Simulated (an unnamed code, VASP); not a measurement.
# MoSe2: VASP beside the unnamed code

One calculation is typed for both programs; each brings its own data sets. How far apart do they land? Of the first pair: The structure shown is the start of the unnamed-code relaxation below; VASP solves that cell, so the two are compared at the walk's first step.

Program: the unnamed code. Level of theory: plane waves, with VASP 6.6.1 beside it; PBE. Results are calculated unless marked as measured.

## 1. Set-up

The cell holds 3 atoms: 1 Mo and 2 Se. Its edges and angles: a = 3.406 Å, b = 3.406 Å, c = 30.369 Å, α = 90.0°, β = 90.0°, γ = 60.0°. Vacuum lies along c. The height across the vacuum is the one that the program set for its solve, not the one typed.

## 2. The unnamed code: relaxation, PBE

The unnamed code runs on its default PAW (the set named soft_2) files.

The two programs are compared at the cell with which this relaxation starts, whose forces are those of its first step.

The input, input.yaml:

```yaml
crystal:
  lattice:
    - [3.40621154, 0.0, 0.0]
    - [1.70310577, 2.94986573, 0.0]
    - [0.0, 0.0, 19.05749833]
  atoms:
    - { symbol: Mo, position: [0.33333333, 0.33333333, 0.5] }
    - { symbol: Se, position: [0.0, 0.0, 0.41383205] }
    - { symbol: Se, position: [0.66666667, 0.66666667, 0.58616795] }
  periodic: [true, true, false]
kpoints:
  mp_grid: { grid: [9, 9, 1] }
scf:
  occupations: { method: fermi_dirac, width: 0.05 }
hamiltonian:
  xc: pbe
  pseudopotentials: { kind: paw }
output:
  forces: true
  stress: true
relax:
  f_tol: 0.02
  max_steps: 50
  cell: {}
```

Started as:

```
dft run input.yaml --threads 4 --pin off --max-ram 8192MiB --backend cpu --events-out ev --progress --plain --runs-dir out
```

Numbers of over 12 decimals in the logs are rounded to 6 here.

What it wrote:

```text
Warning: crystal.periodic: the lattice vector that does not repeat stood 0.000° off the slab's normal, 19.057 Å along it as the deck builds it. The run solves the slab on a vector along the normal, 30.369 Å long, with every atom where it was (on the deck's vector they left 15.77 Å outside them, and the widest stretch free of ions among them is 1.64 Å). A fractional position that the run reports is one of the run's ce [...]
crystal.periodic: the lattice vector that does not repeat stood 0.000° off the slab's normal, 19.057 Å along it as the deck builds it. The run solves the slab on a vector along the normal, 30.369 Å long, with every atom where it was (on the deck's vector they left 15.77 Å outside them, and the widest stretch free of ions among them is 1.64 Å). A fractional position that the run reports is one of the run's cell, which [...]
Engine: dft, x86_64-unknown-linux-gnu
Pseudopotentials: kind: paw
Pseudopotential: Mo, paw, valence charge 14, recommended cutoff 420 eV (normal), Mo.paw
Pseudopotential: Se, paw, valence charge 16, recommended cutoff 420 eV (normal), Se.paw
Functional definition: PBE
  parameter kappa = 0.804
  parameter beta = 0.066725
  exchange = pbe_x(kappa = kappa, mu = beta*pi^2/3)
  correlation = pbe_c(beta = beta)
Crystal: 3 atoms, lattice volume = 305.139 Å³
Basis set: ecut = 420 eV, 5957 PW (Γ), exchange–correlation on 48×48×432 points (8 copies of the dense FFT grid, shifted against one another)
Bands: 28, of which v1, the nominal top of the filled ones, is band 23 counted from 1 (22 counted from 0)
Symmetry: 12 space group operations
Space group: P-3m1 (ITA 164), of the structure as read, at distance tolerance 6.7e-5 Å
k-points: 12 of 81
Non-local potential: Mo, projectors of the file, l = 0: 3, l = 1: 2, l = 2: 2, l = 3: 1
Non-local potential: Se, projectors of the file, l = 0: 2, l = 1: 2, l = 2: 3, l = 3: 1
PAW form: soft (Blöchl's): semilocal exchange-correlation on the pseudo side does not see the compensation charge
PAW one-centre angular grid: Mo, 590 points (default); XC on 64 Gauss nodes
PAW one-centre angular grid: Se, 590 points (default); XC on 64 Gauss nodes
Initial density: superposition of atomic densities (neutral atoms: chi_scale 0, normalization atom), corrected by the library's trained network
Initial wavefunctions: pseudopotential atomic-orbital guess
Functional: x = pbe(κ = 0.804, μ = 0.219515), c = pbe(β = 0.066725)
SCF iter   1: F=—  HF=-15895.461953 eV  |F-HF|=—  |Δ(HF+E_count)|=         —  Δρ=2.75e-3  dr2=1.34e-2  ethr=1.77e-3  ⟨swp⟩=12.5  Hψ=2140  notcnv=0
preconditioner: auto → LDOS  [insulator: Δε(μ)=0.259 eV  Ē_g=8.027 eV  σ=0.050 eV  W_gap=0.54  n_scr=18 (ndim 8)  ℏωp=9.0 eV  f_vac=0.769  D(μ)=0.82/eV (n_scr^D=6)  ε∞_Penn≈2.3  β→1.0]
[...]
greatest PAW one-centre occupation: 1.000 electrons in one spin orbital (limit 2), on the Se atom at site 2 (counted from 0), in its partial waves of l = 2
relax step   1: F+E_penalty+E_count = -15895.45739395 eV  Δ(F+E_penalty+E_count) = +0.000e0 eV  max|allowed force component| = 2.218e-1 eV/Å  Δτ_max = 0.0000 Å  P = -2.040 N/m  Ω = 305.139 Å³  fix = [c, alpha, beta]  reactions: c +0.000 N/m  (6 SCF iters, dr2 threshold 1.00e-7 eV, accepted)
[...]
relax step   2: F+E_penalty+E_count = -15895.51966753 eV  Δ(F+E_penalty+E_count) = -6.227e-2 eV  max|allowed force component| = 2.936e-1 eV/Å  Δτ_max = 0.0901 Å  P = -1.231 N/m  Ω = 287.195 Å³  energy of the carried Pulay correction = +4.848e-4 eV  fix = [c, alpha, beta]  reactions: c -0.000 N/m  (6 SCF iters, dr2 threshold 3.00e-7 eV, accepted)
[...]
relax step   3: F+E_penalty+E_count = -15895.52771777 eV  Δ(F+E_penalty+E_count) = -8.050e-3 eV  max|allowed force component| = 2.470e-2 eV/Å  Δτ_max = 0.0129 Å  P = -0.067 N/m  Ω = 284.354 Å³  energy of the carried Pulay correction = +5.643e-4 eV  fix = [c, alpha, beta]  reactions: c -0.000 N/m  (5 SCF iters, dr2 threshold 3.00e-7 eV, accepted)
[...]
relax step   4: F+E_penalty+E_count = -15895.52776068 eV  Δ(F+E_penalty+E_count) = -4.291e-5 eV  max|allowed force component| = 2.276e-3 eV/Å  Δτ_max = 0.0021 Å  P = -0.005 N/m  Ω = 284.391 Å³  energy of the carried Pulay correction = +5.632e-4 eV  fix = [c, alpha, beta]  reactions: c -0.000 N/m  (4 SCF iters, dr2 threshold 3.81e-8 eV, accepted)
[...]
relax step   5: F+E_penalty+E_count = -15895.52718616 eV  Δ(F+E_penalty+E_count) = +5.745e-4 eV  max|allowed force component| = 2.479e-3 eV/Å  Δτ_max = 0.0000 Å  P = -0.004 N/m  Ω = 284.391 Å³  fix = [c, alpha, beta]  reactions: c -0.000 N/m  stress off target by 4.21e-3 N/m on what of the cell is left free  SCF on the basis re-selected at this cell (its energy is not comparable with the rows above)  (6 SCF iters)
basis re-selected at this cell: Δ(F+E_penalty+E_count) = +5.745e-4 eV, ΔP = +0.001 N/m vs the last step (what re-selecting the basis moved, of the pressure what is left beyond the Pulay correction that the steps carried, after the strain that the cell walked since its last selection, with what the two solves' SCF thresholds leave and, on support functions, any second-order correction that the steps lacked; it is no m [...]
SCF converged after 6 iterations
Free energy (F): -15895.527186 eV
Harris-Foulkes:  -15895.527186 eV  (|F-HF|=6.18e-11)
Internal energy: -15895.520235 eV  (E = F + TS)
E sigma→0 (E₀):  -15895.523711 eV
Entropy (-TS):   -0.006951 eV (-2.317 meV/atom)
Fermi energy:    -4.606860 eV
--- Per-component energies (eV) ---
  E_band       = -1612.736085
  E_kinetic    = 677.518346
  E_local      = -125146.400657  (includes V_loc(G=0)·N_el)
  E_nonlocal   = -1047.360593
  E_hartree    = 62017.889292
  E_xc         = -391.693565
  E_vxc        = -425.102255  (∫ρ·V_xc dr)
  E_paw        = -7024.515717  (= ΣΔE_a)
  E_vpaw       = 292.832154  (= ΣTr[D̂ρ^β])
  E_aug_tail   = -0.001124  (compensation charges beyond the density's cutoff)
  E_ewald      = 55019.043783
  E_smearing   = -0.006951  (= −TS)
  E_closure    = 0.000000  (closes the sum)
  Σ components = -15895.527186   (vs F -15895.527186, Δ=0.00e0)
--- Forces (eV/Å), atoms counted from 1 ---
  atom   1  Mo    -0.00000000    -0.00000000     0.00000000
  atom   2  Se     0.00000000    -0.00000000    -0.00247903
  atom   3  Se    -0.00000000     0.00000000     0.00247903
  max |Σ_I F_I| component: 2.31e-18 eV/Å
--- 2D stress c σ (N/m, compression-positive) ---
       -0.004213       0.000000       0.000000
       -0.000000      -0.004213      -0.000000
        0.000000      -0.000000      -0.000000
  P = ½ c Tr σ = -0.0042 N/m
--- Relaxed structure (4 steps of the walk, 4 accepted, 1 SCFs on fresh bases) ---
  F+E_penalty+E_count = -15895.52718616 eV   max|allowed force component| = 2.479e-3 eV/Å   (the final SCF, on the basis selected at the relaxed cell)
  cell:  # Å, volume = 284.3911 Å³
    - [3.288368, 0, 0]
    - [1.644184, 2.847811, 0]
    - [0, 0, 30.368582]
  atoms:
    - { symbol: Mo, position: [0.333333, 0.333333, 0.313770] }
    - { symbol: Se, position: [0, 0, 0.257222] }
    - { symbol: Se, position: [0.666667, 0.666667, 0.370318] }
```

It took 13 s on 4 threads of Intel Xeon Platinum 8488C (Sapphire Rapids), shared host; peak memory 0.78 GiB.

## 3. VASP: single point, PBE, start cell, pair 1

The same cell, functional, mesh and smearing now go to VASP, with its own data sets.

Lines of VASP's logs that name or quote its potential files are left out.

The input, INCAR:

```
SYSTEM = MoSe2
PREC = Accurate
ENCUT = 400
EDIFF = 1E-06
NELM = 120
ISMEAR = -1
SIGMA = 0.05
LREAL = .FALSE.
ALGO = Normal
GGA = PE
NBANDS = 19
LASPH = .TRUE.
LORBIT = 11
LWAVE = .FALSE.
LCHARG = .FALSE.
ISIF = 2
LDIPOL = .TRUE.
IDIPOL = 3
DIPOL = 0.5 0.5 0.314
LVHAR = .TRUE.
GGA_COMPAT = .FALSE.
NELMDL = -8
```

The input, POSCAR:

```
MoSe2
1.0
    3.4062120000      0.0000000000      0.0000000000
    1.7031060000      2.9498660000      0.0000000000
    0.0000000000      0.0000000000     30.3685820000
Mo Se
1 2
Direct
    0.3333332768      0.3333334463      0.3137699679
    0.0000000000      0.0000000000      0.2596961557
    0.6666667232      0.6666665537      0.3678438131
```

The input, KPOINTS:

```
Automatic mesh
0
Gamma
9 9 1
0 0 0
```

PAW data sets: Mo_sv and Se (PBE family, release 64).

Started as:

```
mpirun -np 1 vasp_std
```

What it wrote:

```text
[banner, memory and clock lines left out]
running    1 mpi-ranks, on    1 nodes
 distrk:  each k-point on    1 cores,    1 groups
 distr:  one band on    1 cores,    1 groups

 POSCAR found type information on POSCAR MoSe
 POSCAR found :  2 types and       3 ions
 LDA part: xc-table for (Slater+PW92), standard interpolation
 POSCAR, INCAR and KPOINTS ok, starting setup
 FFT: planning ... GRIDC
 FFT: planning ... GRID_SOFT
 FFT: planning ... GRID
 WAVECAR not read
 entering main loop
       N       E                     dE             d eps       ncg     rms          rms(c)
DAV:   1     0.125101222377E+03    0.12510E+03   -0.11392E+04   648   0.820E+02
DAV:   2    -0.842860713186E+01   -0.13353E+03   -0.13175E+03   662   0.184E+02
DAV:   3    -0.202359280731E+02   -0.11807E+02   -0.11700E+02   604   0.501E+01
DAV:   4    -0.203874129596E+02   -0.15148E+00   -0.15050E+00   623   0.597E+00
DAV:   5    -0.203892225124E+02   -0.18096E-02   -0.18091E-02   589   0.662E-01
DAV:   6    -0.203892599327E+02   -0.37420E-04   -0.37420E-04   615   0.920E-02
DAV:   7    -0.203892609981E+02   -0.10654E-05   -0.10651E-05   611   0.143E-02
DAV:   8    -0.203892610306E+02   -0.32492E-07   -0.32691E-07   517   0.251E-03    0.158E+01
DAV:   9    -0.198610061801E+02    0.52825E+00   -0.14103E+01   465   0.191E+01    0.591E+00
DAV:  10    -0.196324633583E+02    0.22854E+00   -0.11129E+01   485   0.160E+01    0.538E+00
DAV:  11    -0.192245953610E+02    0.40787E+00   -0.19499E+00   485   0.711E+00    0.996E-01
DAV:  12    -0.192249774847E+02   -0.38212E-03   -0.92197E-02   536   0.169E+00    0.645E-01
DAV:  13    -0.192205893802E+02    0.43881E-02   -0.25523E-02   509   0.868E-01    0.134E-01
DAV:  14    -0.192201020363E+02    0.48734E-03   -0.97492E-04   544   0.182E-01    0.388E-02
[...]
DAV:  19    -0.192203031782E+02   -0.69793E-04   -0.54336E-06   539   0.945E-03    0.330E-03
DAV:  20    -0.192203520718E+02   -0.48894E-04   -0.28234E-06   451   0.718E-03    0.315E-03
DAV:  21    -0.192203723611E+02   -0.20289E-04   -0.95503E-07   450   0.341E-03    0.880E-04
DAV:  22    -0.192203794848E+02   -0.71237E-05   -0.30414E-07   415   0.200E-03    0.532E-04
DAV:  23    -0.192203871624E+02   -0.76776E-05   -0.25759E-07   379   0.146E-03    0.416E-04
DAV:  24    -0.192203898137E+02   -0.26513E-05   -0.80564E-08   383   0.968E-04    0.135E-04
DAV:  25    -0.192203910542E+02   -0.12405E-05   -0.15891E-08   354   0.480E-04    0.187E-04
DAV:  26    -0.192203913753E+02   -0.32105E-06   -0.32983E-09   288   0.299E-04
   1 F= -.19220391E+02 E0= -.19216452E+02  d E =-.787778E-02
```

(Part 1 of 2 ends here.)

[Lines on the potential files, build, host, timing and source positions are cut from VASP's logs without a mark.]

[Logs are printed without paths, hosts, clocks, repeated set-up lines and the standing remarks that a program may print on its own settings, such as how far it seeks lower states.]

[Hosts, paths, dates, database ids (printed as entryN), source tags and the programs' standing remarks are cut or masked in the printed files.]

[VASP runs that did not converge can be left out without a line of their own.]
